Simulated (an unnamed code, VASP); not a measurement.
**Al32O47F (F_O) in two plane-wave programs**

Wanted: the spread between two codes on one cell, functional and k mesh. Of the first pair: The structure shown is the start of the unnamed-code relaxation below; VASP solves that cell, so the two are compared at the walk's first step.

Method: plane waves, with VASP 6.6.1 beside it; HSE06, in the unnamed code.

## 1. Set-up

The cell holds 80 atoms: 32 Al, 47 O and 1 F. Cell: a = 10.278 Å, b = 10.278 Å, c = 10.278 Å, α = 55.3°, β = 55.3°, γ = 55.3°. It derives from Al2O3 (Al2O3 (R-3c)). Nearest the centre at fractional (0.625, 0.278, 0.472): F80 at 0.12 Å, Al2 at 2.00 Å, Al17 at 2.00 Å, Al24 at 2.09 Å, Al23 at 2.10 Å, O40 at 2.48 Å, O79 at 2.48 Å, O42 at 2.60 Å. The cell carries charge +1.

Structure file:

```xyz
80
Lattice="4.7733 2.7559 8.6752 -4.7733 2.7559 8.6752 0.0000 -5.5117 8.6752" Properties=species:S:1:pos:R:3 pbc="T T T"
Al    0.0041    0.0014    8.3946
Al   -0.1110    0.0123   11.0043
Al   -0.0003    0.0010    1.9234
Al    0.0340    0.0168    4.5854
Al    0.0012   -2.7437   12.7583
Al    0.0110   -2.7594   15.4202
Al    0.0069   -2.7607    6.2594
Al    0.0040   -2.7624    8.9203
Al   -2.3852    1.3704   12.7723
Al   -2.3784    1.3643   15.4228
Al   -2.3763    1.3902    6.2651
Al   -2.3992    1.3770    8.9146
Al   -2.3749   -1.3911   17.0948
Al   -2.3850   -1.3974   19.7627
Al   -2.4150   -1.3971   10.5943
Al   -2.3841   -1.3753   13.2563
Al    2.4348    1.4821   12.8507
Al    2.3866    1.3769   15.4604
Al    2.3952    1.3526    6.2804
Al    2.3855    1.3744    8.9253
Al    2.3976   -1.3900   17.1073
Al    2.3957   -1.3810   19.7578
Al    2.4275   -1.4631   10.5225
Al    2.4432   -1.4540   13.3324
Al    0.0008    2.7465   17.1099
Al   -0.0079    2.7628   19.7719
Al    0.0027    2.7610   10.5959
Al   -0.0025    2.7580   13.2590
Al    0.0193   -0.0093   21.4427
Al    0.0088   -0.0149   24.1106
Al    0.0069    0.0011   14.9296
Al    0.0209   -0.0181   17.5746
O     0.9309   -1.3806    5.4227
O     1.6623    0.1032    7.5911
O    -1.6243   -0.1002    5.4469
O     0.7526    1.5077    5.4156
O    -0.7222   -1.5012    7.5898
O    -0.9220    1.3798    7.5857
O     0.9351   -4.1312    9.7673
O     1.6700   -2.5906   11.9181
O    -1.6533   -2.8725    9.7569
O     0.7413   -1.2546    9.7841
O    -0.7211   -4.2439   11.9297
O    -0.9193   -1.3645   11.9173
O    -1.4844   -0.0195    9.7328
O    -0.7282    1.4835   11.9217
O    -4.0545    1.2570    9.7654
O    -1.6566    2.8546    9.7599
O    -3.1208   -0.1176   11.9252
O    -3.3112    2.7545   11.9331
O    -1.4447   -2.7480   14.0895
O    -0.7163   -1.2712   16.2506
O    -4.0466   -1.4956   14.0876
O    -1.6495    0.1099   14.0934
O    -3.1119   -2.8739   16.2651
O    -3.3073   -0.0041   16.2727
O     3.2838   -0.0107    9.7899
O     4.0312    1.4937   11.9376
O     0.7213    1.2516    9.7677
O     3.1195    2.8633    9.7616
O     1.4692    2.7522   11.9333
O     3.3407   -2.7971   14.1150
O     4.0471   -1.2698   16.2575
O     0.7573   -1.4694   14.0651
O     3.1058    0.1105   14.0708
O     1.6627   -2.8764   16.2644
O     1.4693   -0.0082   16.2638
O     0.9454    1.3810   14.0873
O     1.6560    2.8682   16.2693
O    -1.6507    2.6322   14.0972
O     0.7461    4.2418   14.0951
O    -0.7237    1.2576   16.2658
O    -0.9244    4.1204   16.2796
O     0.9357   -1.3863   18.4330
O     1.6601    0.1129   20.5971
O    -1.6314   -0.1560   18.4152
O     0.7079    1.4819   18.4394
O    -0.7278   -1.4914   20.6027
O    -0.9748    1.3941   20.6120
F     1.6003   -0.0122   11.9275
```

## 2. The unnamed code: relaxation, HSE06

The unnamed code runs on its PAW soft_1 files.

The two programs are compared at the cell with which this relaxation starts, whose forces are those of its first step.

The input, input.yaml:

```yaml
crystal:
  checkpoint: "../qp1.relax.run"
  host: checkpoint
total_charge: 1
basis:
  ecutwfc: 420
  xc_grid: 2
hamiltonian:
  xc: hse06
  pseudopotentials: { kind: paw, paw: { folder: soft_1 } }
kpoints:
  mp_grid: { grid: [1, 1, 1] }
scf:
  occupations: { method: fixed }
  max_iter: 100
output:
  forces: true
  charged_corrections:
    epsilon: [3.29, 3.29, 3.26]
    static_epsilon: [9.66, 9.66, 11.75]
    defect_position: [0.625, 0.277916, 0.472084]
relax:
  f_tol: 0.03
  max_steps: 40
  escape_saddle: false
checkpoint:
  read: "../qp1.relax.run"
  write: "../qp1.hrelax.run"
  compress: false
  write_wavefunctions: true
  write_every: 100000
```

The run is started by

```sh
dft run input.yaml --threads 8 --pin off --max-ram 18841MiB --backend cpu --events-out ev --progress --plain --runs-dir out
```

Numbers of over 12 decimals in the logs are rounded to 6 here.

Output:

```text
Warning: the atoms were moved onto the symmetric positions of the space group found under crystal.symmetry.tolerance 1.0e-5 (fractional; no operation is sought that the atoms, as they stand in a round, miss by more than twice it, and no atom is moved by as much as it), and the run uses the moved positions. Before a round's move an operation carried an atom to 1.43e-4 Å from where it should land, the largest such dist [...]
[...]
guard bands above this table: 25 of the run's 272 bands. The solve was not asked for them (output.publish_guard_bands: true or output.eigenvalues: true publishes all)
--- Relaxed structure (3 steps of the walk, 3 accepted, 0 SCFs on fresh bases) ---
  F+E_penalty+E_count = -44818.51624063 eV   max|allowed force component| = 2.075e-2 eV/Å
  atoms:
    - { symbol: Al, position: [0.323103, 0.322240, 0.322433] }
    - { symbol: Al, position: [0.411664, 0.435364, 0.421116] }
    - { symbol: Al, position: [0.073971, 0.074111, 0.073839] }
    - { symbol: Al, position: [0.180766, 0.173552, 0.174029] }
    - { symbol: O, position: [0.222224, 0.027526, 0.375327] }
    - { symbol: O, position: [0.471818, 0.123837, 0.279326] }
    - { symbol: O, position: [0.033091, 0.373429, 0.221140] }
    - { symbol: O, position: [0.378086, 0.220269, 0.025958] }
    - { symbol: O, position: [0.125189, 0.276639, 0.473057] }
    - { symbol: O, position: [0.278422, 0.471231, 0.124674] }
    - { symbol: Al, position: [0.324578, 0.324241, 0.822039] }
    - { symbol: Al, position: [0.426693, 0.424365, 0.926306] }
    - { symbol: Al, position: [0.074374, 0.072852, 0.574504] }
    - { symbol: Al, position: [0.176005, 0.175192, 0.676845] }
    - { symbol: O, position: [0.223210, 0.027658, 0.875017] }
    - { symbol: O, position: [0.476144, 0.126208, 0.771470] }
    - { symbol: O, position: [0.028155, 0.374369, 0.722170] }
    - { symbol: O, position: [0.377730, 0.222252, 0.527870] }
    - { symbol: O, position: [0.126281, 0.277425, 0.971417] }
    - { symbol: O, position: [0.279304, 0.471542, 0.622810] }
    - { symbol: Al, position: [0.323812, 0.823603, 0.325057] }
    - { symbol: Al, position: [0.425918, 0.924154, 0.427505] }
    - { symbol: Al, position: [0.075968, 0.573767, 0.072621] }
    - { symbol: Al, position: [0.174411, 0.677076, 0.175929] }
    - { symbol: O, position: [0.217288, 0.528556, 0.376267] }
    - { symbol: O, position: [0.471157, 0.624182, 0.278737] }
    - { symbol: O, position: [0.026644, 0.876001, 0.223033] }
    - { symbol: O, position: [0.374116, 0.720961, 0.029887] }
    - { symbol: O, position: [0.124098, 0.778279, 0.472271] }
    - { symbol: O, position: [0.278441, 0.971800, 0.125314] }
    - { symbol: Al, position: [0.324011, 0.821504, 0.825158] }
    - { symbol: Al, position: [0.424888, 0.924479, 0.928414] }
    - { symbol: Al, position: [0.069613, 0.575667, 0.576145] }
    - { symbol: Al, position: [0.176408, 0.675858, 0.675585] }
    - { symbol: O, position: [0.223735, 0.526663, 0.873695] }
    - { symbol: O, position: [0.472347, 0.622464, 0.778369] }
    - { symbol: O, position: [0.027169, 0.874679, 0.722039] }
    - { symbol: O, position: [0.375396, 0.720760, 0.528365] }
    - { symbol: O, position: [0.125189, 0.777257, 0.972439] }
    - { symbol: O, position: [0.278750, 0.971226, 0.625756] }
    - { symbol: Al, position: [0.838715, 0.328580, 0.314332] }
    - { symbol: Al, position: [0.927276, 0.427263, 0.427456] }
    - { symbol: Al, position: [0.574100, 0.072271, 0.077796] }
    - { symbol: Al, position: [0.675845, 0.176105, 0.176739] }
[...]
- { symbol: F, position: [0.625189, 0.290588, 0.459109] }
[...]
- { symbol: Al, position: [0.824461, 0.322191, 0.825542] }
    - { symbol: Al, position: [0.926567, 0.424640, 0.926093] }
    - { symbol: Al, position: [0.570045, 0.061381, 0.581543] }
    - { symbol: Al, position: [0.680333, 0.168153, 0.688315] }
[...]
- { symbol: Al, position: [0.823686, 0.823391, 0.325331] }
    - { symbol: Al, position: [0.925801, 0.927657, 0.425455] }
    - { symbol: Al, position: [0.574461, 0.573895, 0.073234] }
    - { symbol: Al, position: [0.675918, 0.676462, 0.175801] }
[...]
- { symbol: O, position: [0.625228, 0.776952, 0.472720] }
    - { symbol: O, position: [0.778032, 0.971327, 0.127232] }
    - { symbol: Al, position: [0.825491, 0.821282, 0.825217] }
    - { symbol: Al, position: [0.926367, 0.924538, 0.928192] }
    - { symbol: Al, position: [0.574534, 0.572957, 0.573591] }
    - { symbol: Al, position: [0.676279, 0.671901, 0.677425] }
    - { symbol: O, position: [0.722236, 0.526585, 0.875956] }
    - { symbol: O, position: [0.971938, 0.624383, 0.777896] }
    - { symbol: O, position: [0.527341, 0.869115, 0.726179] }
    - { symbol: O, position: [0.872293, 0.723739, 0.529427] }
    - { symbol: O, position: [0.625189, 0.777830, 0.971866] }
    - { symbol: O, position: [0.774235, 0.978226, 0.623488] }
```

Run time: 2 min. Hardware: 8 threads of Arm Neoverse V2, shared host; peak memory 2.2 GiB.

## 3. VASP: single point, HSE06, start cell, pair 1

The same cell, functional and mesh now go to VASP, with its own data sets.

Lines of VASP's logs that name or quote its potential files are left out.

The run reads the wave functions of an earlier VASP run, which isn't shown here.

The input, INCAR:

```
SYSTEM = Al32O47F
PREC = Accurate
ENCUT = 520
EDIFF = 1E-06
NELM = 100
ISMEAR = 0
SIGMA = 0.01
LREAL = Auto
ALGO = Normal
LHFCALC = .TRUE.
AEXX = 0.25
GGA = PE
HFSCREEN = 0.208
LASPH = .TRUE.
NELECT = 384
NBANDS = 248
PRECFOCK = Fast
LORBIT = 11
LWAVE = .FALSE.
LCHARG = .FALSE.
ISIF = 2
```

The input, POSCAR:

```
Al32O47F
1.0
    4.7733053271      2.7558691155      8.6752450701
   -4.7733053271      2.7558691155      8.6752450701
    0.0000000000     -5.5117382311      8.6752450701
Al O F
32 47 1
Direct
    0.3230702130      0.3222014230      0.3223736503
    0.4119366841      0.4351952004      0.4213383328
    0.0739333275      0.0740014145      0.0737779571
    0.1807707851      0.1736390393      0.1741528805
    0.3244144287      0.3241582121      0.8220851789
    0.4267682635      0.4244704847      0.9262608930
    0.0742776113      0.0728232732      0.5744232857
    0.1761013951      0.1752728288      0.6768729238
    0.3237871280      0.8234888727      0.3249988338
    0.4259713921      0.9242508519      0.4275768701
    0.0758870844      0.5737213601      0.0725700011
    0.1744918292      0.6771261330      0.1759749102
    0.3239452690      0.8214856183      0.8251013411
    0.4250125448      0.9246725993      0.9283738432
    0.0696081646      0.5755433257      0.5760571228
    0.1764456169      0.6759181703      0.6756948317
    0.8384422806      0.3283577934      0.3145010186
    0.9273087989      0.4273225553      0.4274946693
    0.5740071578      0.0722261412      0.0777091313
    0.6759362331      0.1761839993      0.1767093774
    0.8244075729      0.3221193605      0.8254452543
    0.9265918723      0.4246973075      0.9262072875
    0.5701115194      0.0615477814      0.5812740417
    0.6802674733      0.1684221518      0.6881483422
    0.8236107056      0.8234353554      0.3252255996
    0.9259645556      0.9276110038      0.4255379227
    0.5743868602      0.5738287563      0.0731843456
    0.6759920435      0.6765118091      0.1758674951
    0.8253665049      0.8213223471      0.8250235696
    0.9264337619      0.9245947846      0.9282105188
    0.5744426885      0.5729868839      0.5735121278
    0.6763718232      0.6719870209      0.6774700355
    0.2223823843      0.0273563098      0.3753440507
    0.4720485608      0.1237965874      0.2791901896
    0.0330835398      0.3733754107      0.2214110354
    0.3781065575      0.2204315402      0.0257185033
    0.1251894457      0.2764955010      0.4732006546
    0.2783305242      0.4714947861      0.1245776534
    0.2234092747      0.0274978599      0.8749773703
    0.4761944243      0.1263318269      0.7712838145
    0.0279965495      0.3743521431      0.7223398806
    0.3777108171      0.2224157021      0.5276919944
    0.1261861495      0.2772581951      0.9717015912
    0.2790918996      0.4716792027      0.6229424820
    0.2172954171      0.5282851608      0.3763207541
    0.4715168588      0.6240648209      0.2786331009
    0.0265360093      0.8759469985      0.2231838663
    0.3741143747      0.7211759780      0.0297346951
    0.1241928675      0.7779945387      0.4724379679
    0.2782503116      0.9719392280      0.1253484312
    0.2238429690      0.5265122728      0.8737491940
    0.4724983596      0.6225599942      0.7781595056
    0.0269697018      0.8747187400      0.7221983632
    0.3753764930      0.7209529619      0.5282216541
    0.1251895355      0.7771249947      0.9725711784
    0.2785699410      0.9714422325      0.6257495909
    0.7194827385      0.0315386882      0.3774600077
    0.9712870501      0.1267536034      0.2780170720
    0.5265544178      0.3754486430      0.2239214429
    0.8750024222      0.2214745655      0.0287432131
    0.7788620211      0.4710631481      0.1256313601
    0.7231232025      0.0232536632      0.8806700807
    0.9718089862      0.1239466094      0.7782539417
    0.5308962592      0.3722361802      0.7181574362
    0.8726680812      0.2220042776      0.5272804374
    0.6251439869      0.2768174320      0.9728447530
    0.7783304120      0.4705059802      0.6258995799
    0.7238245430      0.5257747776      0.3742474856
    0.9720485063      0.6251184680      0.2782013718
    0.5279442799      0.8737587390      0.2232894610
    0.8762645232      0.7199615111      0.0285202277
    0.6252349441      0.7768514761      0.4728787097
    0.7778806140      0.9715365686      0.1271362598
    0.7224347123      0.5264066069      0.8759375027
    0.9721286867      0.6243476657      0.7777569786
    0.5272557685      0.8690260698      0.7264425172
    0.8722723899      0.7239776651      0.5292646539
    0.6251894489      0.7776720475      0.9720241504
    0.7741845798      0.9784122445      0.6233644117
    0.6251895054      0.2899228736      0.4597732759
```

The input, KPOINTS:

```
Automatic mesh
0
Gamma
1 1 1
0 0 0
```

The projector-augmented-wave data sets are Al, O and F (PBE family, release 64).

The run is started by

```sh
export OMP_NUM_THREADS=4
mpirun -np 1 vasp_gam
```

Output:

```text
[banner, memory and clock lines left out]
running    1 mpi-ranks, on    1 nodes
[...]
Offloading initialized ...    1 GPUs detected
[...]
LDA part: xc-table for (Slater+PW92), standard interpolation
 found WAVECAR, reading the header
 POSCAR, INCAR and KPOINTS ok, starting setup
[...]
reading WAVECAR
 the WAVECAR file was read successfully
 initial charge from wavefunction
 entering main loop
       N       E                     dE             d eps       ncg     rms          rms(c)
DAV:   1    -0.726728662069E+03   -0.72673E+03   -0.17117E+01   600   0.868E+00    0.374E+01
DAV:   2    -0.726862446398E+03   -0.13378E+00   -0.56992E-01   640   0.162E+00    0.291E+01
DAV:   3    -0.726833780120E+03    0.28666E-01   -0.29217E-02   576   0.364E-01    0.188E+01
DAV:   4    -0.726825195949E+03    0.85842E-02   -0.56384E-03   576   0.161E-01    0.114E+01
[...]
DAV:  10    -0.726820734546E+03    0.86557E-05   -0.47301E-06   520   0.574E-03    0.442E-01
DAV:  11    -0.726820732782E+03    0.17640E-05   -0.18224E-06   392   0.392E-03    0.258E-01
DAV:  12    -0.726820732943E+03   -0.16136E-06   -0.83759E-07   344   0.264E-03
   1 F= -.72682073E+03 E0= -.72682073E+03  d E =-.124795E-34
```

OUTCAR, selected parts (step 3):

```text
  FREE ENERGIE OF THE ION-ELECTRON SYSTEM (eV)
  ---------------------------------------------------
  free  energy   TOTEN  =      -726.8207329432 eV

  energy  without entropy=     -726.8207329432  energy(sigma->0) =     -726.82073294
```

The run ends at a pressure of -5.11 GPa, with forces up to 0.092 eV/Å.

## 4. Differences

Known differences besides the potentials themselves: exact exchange at q = 0 is treated differently, which shows on coarse meshes; VASP keeps PBE cores, the unnamed code makes them for the functional; fixed occupations in the unnamed code, narrow Gaussian smearing in VASP; the cutoff is 420 eV in the unnamed code and 520 eV in VASP (PREC = Accurate, projectors in real space); VASP takes a coarser grid for exact exchange (PRECFOCK = Fast). Total energies have different zeros and are not compared.

Forces on 10 of the 80 atoms, those with the largest forces and the largest differences (eV/Å; atoms numbered as in POSCAR):

| atom | unnamed code x, y, z | VASP x, y, z |
| --- | --- | --- |
| Al2 | -0.064, 0.011, -0.065 | -0.073, 0.007, -0.046 |
| Al3 | -0.003, 0.001, 0.022 | -0.002, 0.000, -0.007 |
| Al16 | 0.000, 0.003, -0.022 | 0.001, 0.002, 0.007 |
| Al17 | 0.023, 0.061, 0.065 | 0.031, 0.067, 0.046 |
| Al23 | 0.038, -0.064, -0.033 | 0.034, -0.062, -0.055 |
| Al24 | 0.037, -0.065, 0.033 | 0.036, -0.061, 0.055 |
| Al27 | -0.004, 0.003, 0.021 | -0.004, 0.005, -0.007 |
| O62 | -0.063, 0.054, -0.020 | -0.074, 0.051, -0.017 |
| O76 | -0.015, 0.081, 0.020 | -0.007, 0.090, 0.017 |
| F80 | -0.034, 0.058, 0.000 | -0.034, 0.059, 0.000 |

The forces differ by 11 meV/Å r.m.s., which is 41.5 % of the r.m.s. force of 0.026 eV/Å (both taken over all components). VASP's last cycles still show a density residual of 3e-02, so its state may not be settled. The cell carries a charge of +1 e against a uniform background, so its pressure also hangs on how the neutralising background is counted, and in a defect's cell a gap may be the spacing between its levels.

## 5. The unnamed code: relaxation, HSE06

This run makes the geometry at which the two programs are then compared.

The structure compared here is the end of the unnamed-code relaxation.

This is the run of step 2 again, met here at its other cell.

(Continued in part 2 of 2.)

[Lines on the potential files, build, host, timing and source positions are cut from VASP's logs without a mark.]

[Logs are printed without paths, hosts, clocks, repeated set-up lines and the standing remarks that a program may print on its own settings, such as how far it seeks lower states.]

[Hosts, paths, dates, database ids (printed as entryN), source tags and the programs' standing remarks are cut or masked in the printed files.]

[VASP runs that did not converge can be left out without a line of their own.]
